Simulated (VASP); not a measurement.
# SmCu (Pm-3m) in VASP: notebook, part 13 of 19

VASP 6.6.1. The steps go on from the part before.

## (153) Equation of state, PBE, collinear spin, ferromagnetic start, 22.49 Å³/atom

File INCAR:

```
ADDGRID  = F            
ALGO     = Normal         # electronic algorithm
EDIFF    = 1E-6           # SCF threshold, eV
ENCUT    = 520            # plane-wave cutoff, eV
GGA      = PE             # functional
ISIF     = 2              # what is computed and relaxed
ISMEAR   = 1              # smearing method
ISPIN    = 2              # spin polarisation
LASPH    = T              # aspherical terms in the spheres
LCHARG   = F              # write CHGCAR
LMAXMIX  = 6              # l up to which the mixer works
LORBIT   = 11             # projections on sites
LREAL    = F              # projectors in reciprocal space
LWAVE    = F              # write WAVECAR
MAGMOM   = 5 0.6          # initial moments
NELM     = 100            # most SCF steps
PREC     = Accurate       # precision mode
SIGMA    = 0.15           # smearing width, eV
```

File KPOINTS:

```
k-points
0
Gamma
  12 12 12
```

File POSCAR:

```
SmCu
1.0
    3.5564447913      0.0000000000      0.0000000000
    0.0000000000      3.5564447913      0.0000000000
    0.0000000000      0.0000000000      3.5564447913
Sm Cu
1 1
Direct
    0.5000000000      0.5000000000      0.5000000000
    0.0000000000      0.0000000000      0.0000000000
```

Potentials or basis: VASP PAW PBE potentials, release 64 (Sm_3, Cu_pv), 4f in core.

On the command line:

```
$ cat potpaw_PBE.64/Sm_3/POTCAR potpaw_PBE.64/Cu_pv/POTCAR > POTCAR
$ mpirun -np 1 vasp_std > vasp.out
```

Wall time 73 s (1 thread of Intel Xeon 6975P-C (Granite Rapids), shared host); peak memory 0.26 GiB.

These settings aren't checked as converged: the numbers below hold their error.

What came out:

- Free energy: -8.7627 eV
- Pressure: -0.9 GPa
- Band gap on the k mesh: none (metal or under the smearing width)
- Net moment: 0.00 μB per cell
- Valence electrons inside the program's atomic spheres: Sm 9.03; Cu 15.33

Caveat: the magnetic or orbital state may not be the lowest; spin-orbit coupling is left out, which moves the levels of the heavy elements; the 4f electrons are frozen in the core as for a trivalent ion, so they carry no moment and show no levels.

## (154) Equation of state, PBE, collinear spin, ferromagnetic start, 21.18 Å³/atom

Changes to INCAR since step 153:

```diff
@@ -3,3 +3,3 @@
 EDIFF    = 1E-6           # SCF threshold, eV
-ENCUT    = 520            # plane-wave cutoff, eV
+ENCUT    = 340            # plane-wave cutoff, eV
 GGA      = PE             # functional
```

File KPOINTS:

```
k-points
0
Gamma
  16 16 16
```

File POSCAR:

```
SmCu
1.0
    3.4860015387      0.0000000000      0.0000000000
    0.0000000000      3.4860015387      0.0000000000
    0.0000000000      0.0000000000      3.4860015387
Sm Cu
1 1
Direct
    0.5000000000      0.5000000000      0.5000000000
    0.0000000000      0.0000000000      0.0000000000
```

On the command line:

```
$ cat potpaw_PBE.64/Sm_3/POTCAR potpaw_PBE.64/Cu_pv/POTCAR > POTCAR
$ mpirun -np 1 vasp_std > vasp.out
```

It took 54 s on 1 thread of Intel Xeon 6975P-C (Granite Rapids), shared host; peak memory 0.24 GiB.

The run converged, but a check on its numbers failed (symmetry, net force, bounds or a known fault of this set-up), so they aren't taken as properties of the crystal.

Caveat: the cutoff lies under the usual one of these potentials, so the numbers hold a large basis-set error; the magnetic or orbital state may not be the lowest; spin-orbit coupling is left out, which moves the levels of the heavy elements; the 4f electrons are frozen in the core as for a trivalent ion, so they carry no moment and show no levels.

## (155) Equation of state, PBE, collinear spin, ferromagnetic start, 22.49 Å³/atom

INCAR is that of step 154.

KPOINTS is that of step 154.

File POSCAR:

```
SmCu
1.0
    3.5564447913      0.0000000000      0.0000000000
    0.0000000000      3.5564447913      0.0000000000
    0.0000000000      0.0000000000      3.5564447913
Sm Cu
1 1
Direct
    0.5000000000      0.5000000000      0.5000000000
    0.0000000000      0.0000000000      0.0000000000
```

On the command line:

```
$ cat potpaw_PBE.64/Sm_3/POTCAR potpaw_PBE.64/Cu_pv/POTCAR > POTCAR
$ mpirun -np 1 vasp_std > vasp.out
```

Run time: 59 s. Hardware: 1 thread of Intel Xeon 6975P-C (Granite Rapids), shared host; peak memory 0.25 GiB.

The run converged, but a check on its numbers failed (symmetry, net force, bounds or a known fault of this set-up), so they aren't taken as properties of the crystal.

Caveat: the cutoff lies under the usual one of these potentials, so the numbers hold a large basis-set error; the magnetic or orbital state may not be the lowest; spin-orbit coupling is left out, which moves the levels of the heavy elements; the 4f electrons are frozen in the core as for a trivalent ion, so they carry no moment and show no levels.

## (156) Equation of state, PBE, collinear spin, ferromagnetic start, 21.18 Å³/atom

Changes to INCAR since step 155:

```diff
@@ -3,3 +3,3 @@
 EDIFF    = 1E-6           # SCF threshold, eV
-ENCUT    = 340            # plane-wave cutoff, eV
+ENCUT    = 460            # plane-wave cutoff, eV
 GGA      = PE             # functional
```

File KPOINTS:

```
k-points
0
Gamma
  14 14 14
```

File POSCAR:

```
SmCu
1.0
    3.4860015387      0.0000000000      0.0000000000
    0.0000000000      3.4860015387      0.0000000000
    0.0000000000      0.0000000000      3.4860015387
Sm Cu
1 1
Direct
    0.5000000000      0.5000000000      0.5000000000
    0.0000000000      0.0000000000      0.0000000000
```

Potentials or basis: VASP PAW PBE potentials, release 64 (Sm_3, Cu_pv), 4f in core.

On the command line:

```
$ cat potpaw_PBE.64/Sm_3/POTCAR potpaw_PBE.64/Cu_pv/POTCAR > POTCAR
$ mpirun -np 1 vasp_std > vasp.out
```

Wall time 51 s (1 thread of Intel Xeon 6975P-C (Granite Rapids), shared host); peak memory 0.26 GiB.

The run converged, but some of its settings lie outside the range that counts as converged, so its numbers aren't taken as properties of the crystal.

What came out:

```
Free energy                                           : -8.7468 eV
Pressure                                              : 3.8 GPa
Band gap on the k mesh                                : none (metal or under the smearing width)
Net moment                                            : 0.00 μB per cell
Valence electrons inside the program's atomic spheres : Sm 9.10; Cu 15.34
```

Caveat: the cutoff is under 1.25 times the usual one of these potentials, so pressure, stress and relaxed cells hold a basis-set (Pulay) error; the magnetic or orbital state may not be the lowest; spin-orbit coupling is left out, which moves the levels of the heavy elements; the 4f electrons are frozen in the core as for a trivalent ion, so they carry no moment and show no levels.

## (157) Equation of state, PBE, collinear spin, ferromagnetic start, 22.49 Å³/atom

INCAR is that of step 156.

KPOINTS is that of step 156.

File POSCAR:

```
SmCu
1.0
    3.5564447913      0.0000000000      0.0000000000
    0.0000000000      3.5564447913      0.0000000000
    0.0000000000      0.0000000000      3.5564447913
Sm Cu
1 1
Direct
    0.5000000000      0.5000000000      0.5000000000
    0.0000000000      0.0000000000      0.0000000000
```

On the command line:

```
$ cat potpaw_PBE.64/Sm_3/POTCAR potpaw_PBE.64/Cu_pv/POTCAR > POTCAR
$ mpirun -np 1 vasp_std > vasp.out
```

Run time: 78 s. Hardware: 1 thread of Intel Xeon 6975P-C (Granite Rapids), shared host; peak memory 0.28 GiB.

These settings aren't checked as converged: the numbers below hold their error.

Results:

```yaml
Free_energy: -8.7733 eV
Pressure: -0.5 GPa
Band_gap_on_the_k_mesh: none (metal or under the smearing width)
Net_moment: 0.00 μB per cell
Valence_electrons_inside_the_program's_atomic_spheres: Sm 9.03; Cu 15.32
```

Caveat: the cutoff is under 1.25 times the usual one of these potentials, so pressure, stress and relaxed cells hold a basis-set (Pulay) error; the magnetic or orbital state may not be the lowest; spin-orbit coupling is left out, which moves the levels of the heavy elements; the 4f electrons are frozen in the core as for a trivalent ion, so they carry no moment and show no levels.

## (158) Equation of state, PBE, collinear spin, ferromagnetic start, 21.18 Å³/atom

Changes to INCAR since step 157:

```diff
@@ -17,2 +17,2 @@
 PREC     = Accurate       # precision mode
-SIGMA    = 0.15           # smearing width, eV
+SIGMA    = 0.4            # smearing width, eV
```

KPOINTS is that of step 157.

File POSCAR:

```
SmCu
1.0
    3.4860015387      0.0000000000      0.0000000000
    0.0000000000      3.4860015387      0.0000000000
    0.0000000000      0.0000000000      3.4860015387
Sm Cu
1 1
Direct
    0.5000000000      0.5000000000      0.5000000000
    0.0000000000      0.0000000000      0.0000000000
```

On the command line:

```
$ cat potpaw_PBE.64/Sm_3/POTCAR potpaw_PBE.64/Cu_pv/POTCAR > POTCAR
$ mpirun -np 1 vasp_std > vasp.out
```

It took 49 s on 1 thread of Intel Xeon 6975P-C (Granite Rapids), shared host; peak memory 0.25 GiB.

These settings aren't checked as converged: the numbers below hold their error.

What came out:

| Item | Value |
| --- | --- |
| Free energy | -8.7404 eV |
| Pressure | 3.6 GPa |
| Band gap on the k mesh | none (metal or under the smearing width) |
| Net moment | 0.00 μB per cell |
| Valence electrons inside the program's atomic spheres | Sm 9.10; Cu 15.34 |

Caveat: the cutoff is under 1.25 times the usual one of these potentials, so pressure, stress and relaxed cells hold a basis-set (Pulay) error; the magnetic or orbital state may not be the lowest; spin-orbit coupling is left out, which moves the levels of the heavy elements; the 4f electrons are frozen in the core as for a trivalent ion, so they carry no moment and show no levels.

## (159) Equation of state, PBE, collinear spin, ferromagnetic start, 22.49 Å³/atom

INCAR is that of step 158.

KPOINTS is that of step 158.

File POSCAR:

```
SmCu
1.0
    3.5564447913      0.0000000000      0.0000000000
    0.0000000000      3.5564447913      0.0000000000
    0.0000000000      0.0000000000      3.5564447913
Sm Cu
1 1
Direct
    0.5000000000      0.5000000000      0.5000000000
    0.0000000000      0.0000000000      0.0000000000
```

Potentials or basis: VASP PAW PBE potentials, release 64 (Sm_3, Cu_pv), 4f in core.

On the command line:

```
$ cat potpaw_PBE.64/Sm_3/POTCAR potpaw_PBE.64/Cu_pv/POTCAR > POTCAR
$ mpirun -np 1 vasp_std > vasp.out
```

It took 84 s on 1 thread of Intel Xeon 6975P-C (Granite Rapids), shared host; peak memory 0.28 GiB.

The run converged, but some of its settings lie outside the range that counts as converged, so its numbers aren't taken as properties of the crystal.

Results:

| Property | Result |
| --- | --- |
| Free energy | -8.7654 eV |
| Pressure | -0.6 GPa |
| Band gap on the k mesh | none (metal or under the smearing width) |
| Net moment | 0.00 μB per cell |
| Valence electrons inside the program's atomic spheres | Sm 9.03; Cu 15.32 |

Caveat: the cutoff is under 1.25 times the usual one of these potentials, so pressure, stress and relaxed cells hold a basis-set (Pulay) error; the magnetic or orbital state may not be the lowest; spin-orbit coupling is left out, which moves the levels of the heavy elements; the 4f electrons are frozen in the core as for a trivalent ion, so they carry no moment and show no levels.

## (160) Equation of state, PBE, collinear spin, ferromagnetic start, 21.18 Å³/atom

Changes to INCAR since step 159:

```diff
@@ -17,2 +17,2 @@
 PREC     = Accurate       # precision mode
-SIGMA    = 0.4            # smearing width, eV
+SIGMA    = 0.2            # smearing width, eV
```

KPOINTS is that of step 159.

File POSCAR:

```
SmCu
1.0
    3.4860015387      0.0000000000      0.0000000000
    0.0000000000      3.4860015387      0.0000000000
    0.0000000000      0.0000000000      3.4860015387
Sm Cu
1 1
Direct
    0.5000000000      0.5000000000      0.5000000000
    0.0000000000      0.0000000000      0.0000000000
```

On the command line:

```
$ cat potpaw_PBE.64/Sm_3/POTCAR potpaw_PBE.64/Cu_pv/POTCAR > POTCAR
$ mpirun -np 1 vasp_std > vasp.out
```

It took 51 s on 1 thread of Intel Xeon 6975P-C (Granite Rapids), shared host; peak memory 0.25 GiB.

These settings aren't checked as converged: the numbers below hold their error.

Results:

* Free energy: -8.7458 eV
* Pressure: 3.7 GPa
* Band gap on the k mesh: none (metal or under the smearing width)
* Net moment: 0.00 μB per cell
* Valence electrons inside the program's atomic spheres: Sm 9.10; Cu 15.34

Caveat: the cutoff is under 1.25 times the usual one of these potentials, so pressure, stress and relaxed cells hold a basis-set (Pulay) error; the magnetic or orbital state may not be the lowest; spin-orbit coupling is left out, which moves the levels of the heavy elements; the 4f electrons are frozen in the core as for a trivalent ion, so they carry no moment and show no levels.

## (161) Equation of state, PBE, collinear spin, ferromagnetic start, 22.49 Å³/atom

INCAR is that of step 160.

KPOINTS is that of step 160.

File POSCAR:

```
SmCu
1.0
    3.5564447913      0.0000000000      0.0000000000
    0.0000000000      3.5564447913      0.0000000000
    0.0000000000      0.0000000000      3.5564447913
Sm Cu
1 1
Direct
    0.5000000000      0.5000000000      0.5000000000
    0.0000000000      0.0000000000      0.0000000000
```

On the command line:

```
$ cat potpaw_PBE.64/Sm_3/POTCAR potpaw_PBE.64/Cu_pv/POTCAR > POTCAR
$ mpirun -np 1 vasp_std > vasp.out
```

It took 92 s on 1 thread of Intel Xeon 6975P-C (Granite Rapids), shared host; peak memory 0.28 GiB.

These settings aren't checked as converged: the numbers below hold their error.

Results:

| Quantity | Value |
| --- | --- |
| Free energy | -8.7720 eV |
| Pressure | -0.5 GPa |
| Band gap on the k mesh | none (metal or under the smearing width) |
| Net moment | 0.00 μB per cell |
| Valence electrons inside the program's atomic spheres | Sm 9.03; Cu 15.32 |

Caveat: the cutoff is under 1.25 times the usual one of these potentials, so pressure, stress and relaxed cells hold a basis-set (Pulay) error; the magnetic or orbital state may not be the lowest; spin-orbit coupling is left out, which moves the levels of the heavy elements; the 4f electrons are frozen in the core as for a trivalent ion, so they carry no moment and show no levels.

## (162) Equation of state, PBE, collinear spin, ferromagnetic start, 21.18 Å³/atom

Changes to INCAR since step 161:

```diff
@@ -17,2 +17,2 @@
 PREC     = Accurate       # precision mode
-SIGMA    = 0.2            # smearing width, eV
+SIGMA    = 0.1            # smearing width, eV
```

KPOINTS is that of step 161.

File POSCAR:

```
SmCu
1.0
    3.4860015387      0.0000000000      0.0000000000
    0.0000000000      3.4860015387      0.0000000000
    0.0000000000      0.0000000000      3.4860015387
Sm Cu
1 1
Direct
    0.5000000000      0.5000000000      0.5000000000
    0.0000000000      0.0000000000      0.0000000000
```

Potentials or basis: VASP PAW PBE potentials, release 64 (Sm_3, Cu_pv), 4f in core.

On the command line:

```
$ cat potpaw_PBE.64/Sm_3/POTCAR potpaw_PBE.64/Cu_pv/POTCAR > POTCAR
$ mpirun -np 1 vasp_std > vasp.out
```

It took 48 s on 1 thread of Intel Xeon 6975P-C (Granite Rapids), shared host; peak memory 0.25 GiB.

These settings aren't checked as converged: the numbers below hold their error.

Results:

```
Free energy                                           : -8.7476 eV
Pressure                                              : 3.8 GPa
Band gap on the k mesh                                : none (metal or under the smearing width)
Net moment                                            : 0.00 μB per cell
Valence electrons inside the program's atomic spheres : Sm 9.10; Cu 15.34
```

Caveat: the cutoff is under 1.25 times the usual one of these potentials, so pressure, stress and relaxed cells hold a basis-set (Pulay) error; the magnetic or orbital state may not be the lowest; spin-orbit coupling is left out, which moves the levels of the heavy elements; the 4f electrons are frozen in the core as for a trivalent ion, so they carry no moment and show no levels.

## (163) Equation of state, PBE, collinear spin, ferromagnetic start, 22.49 Å³/atom

INCAR is that of step 162.

KPOINTS is that of step 162.

File POSCAR:

```
SmCu
1.0
    3.5564447913      0.0000000000      0.0000000000
    0.0000000000      3.5564447913      0.0000000000
    0.0000000000      0.0000000000      3.5564447913
Sm Cu
1 1
Direct
    0.5000000000      0.5000000000      0.5000000000
    0.0000000000      0.0000000000      0.0000000000
```

On the command line:

```
$ cat potpaw_PBE.64/Sm_3/POTCAR potpaw_PBE.64/Cu_pv/POTCAR > POTCAR
$ mpirun -np 1 vasp_std > vasp.out
```

Run time: 99 s. Hardware: 1 thread of Intel Xeon 6975P-C (Granite Rapids), shared host; peak memory 0.28 GiB.

These settings aren't checked as converged: the numbers below hold their error.

What came out:

- Free energy: -8.7741 eV
- Pressure: -0.5 GPa
- Band gap on the k mesh: none (metal or under the smearing width)
- Net moment: 0.00 μB per cell
- Valence electrons inside the program's atomic spheres: Sm 9.03; Cu 15.32

Caveat: the cutoff is under 1.25 times the usual one of these potentials, so pressure, stress and relaxed cells hold a basis-set (Pulay) error; the magnetic or orbital state may not be the lowest; spin-orbit coupling is left out, which moves the levels of the heavy elements; the 4f electrons are frozen in the core as for a trivalent ion, so they carry no moment and show no levels.

## (164) Equation of state, PBE, collinear spin, ferromagnetic start, 21.18 Å³/atom

Changes to INCAR since step 163:

```diff
@@ -17,2 +17,2 @@
 PREC     = Accurate       # precision mode
-SIGMA    = 0.1            # smearing width, eV
+SIGMA    = 0.05           # smearing width, eV
```

KPOINTS is that of step 163.

File POSCAR:

```
SmCu
1.0
    3.4860015387      0.0000000000      0.0000000000
    0.0000000000      3.4860015387      0.0000000000
    0.0000000000      0.0000000000      3.4860015387
Sm Cu
1 1
Direct
    0.5000000000      0.5000000000      0.5000000000
    0.0000000000      0.0000000000      0.0000000000
```

On the command line:

```
$ cat potpaw_PBE.64/Sm_3/POTCAR potpaw_PBE.64/Cu_pv/POTCAR > POTCAR
$ mpirun -np 1 vasp_std > vasp.out
```

Wall time 52 s (1 thread of Intel Xeon 6975P-C (Granite Rapids), shared host); peak memory 0.25 GiB.

The run converged, but some of its settings lie outside the range that counts as converged, so its numbers aren't taken as properties of the crystal.

Results:

```yaml
Free_energy: -8.7481 eV
Pressure: 3.7 GPa
Band_gap_on_the_k_mesh: none (metal or under the smearing width)
Net_moment: 0.00 μB per cell
Valence_electrons_inside_the_program's_atomic_spheres: Sm 9.10; Cu 15.34
```

Caveat: the cutoff is under 1.25 times the usual one of these potentials, so pressure, stress and relaxed cells hold a basis-set (Pulay) error; the magnetic or orbital state may not be the lowest; spin-orbit coupling is left out, which moves the levels of the heavy elements; the 4f electrons are frozen in the core as for a trivalent ion, so they carry no moment and show no levels.

## (165) Equation of state, PBE, collinear spin, ferromagnetic start, 22.49 Å³/atom

INCAR is that of step 164.

KPOINTS is that of step 164.

File POSCAR:

```
SmCu
1.0
    3.5564447913      0.0000000000      0.0000000000
    0.0000000000      3.5564447913      0.0000000000
    0.0000000000      0.0000000000      3.5564447913
Sm Cu
1 1
Direct
    0.5000000000      0.5000000000      0.5000000000
    0.0000000000      0.0000000000      0.0000000000
```

Potentials or basis: VASP PAW PBE potentials, release 64 (Sm_3, Cu_pv), 4f in core.

On the command line:

```
$ cat potpaw_PBE.64/Sm_3/POTCAR potpaw_PBE.64/Cu_pv/POTCAR > POTCAR
$ mpirun -np 1 vasp_std > vasp.out
```

Wall time 1.7 min (1 thread of Intel Xeon 6975P-C (Granite Rapids), shared host); peak memory 0.28 GiB.

These settings aren't checked as converged: the numbers below hold their error.

Results:

- Free energy: -8.7744 eV
- Pressure: -0.5 GPa
- Band gap on the k mesh: none (metal or under the smearing width)
- Net moment: 0.00 μB per cell
- Valence electrons inside the program's atomic spheres: Sm 9.03; Cu 15.32

Caveat: the cutoff is under 1.25 times the usual one of these potentials, so pressure, stress and relaxed cells hold a basis-set (Pulay) error; the magnetic or orbital state may not be the lowest; spin-orbit coupling is left out, which moves the levels of the heavy elements; the 4f electrons are frozen in the core as for a trivalent ion, so they carry no moment and show no levels.

(Continued in part 14 of 19.)
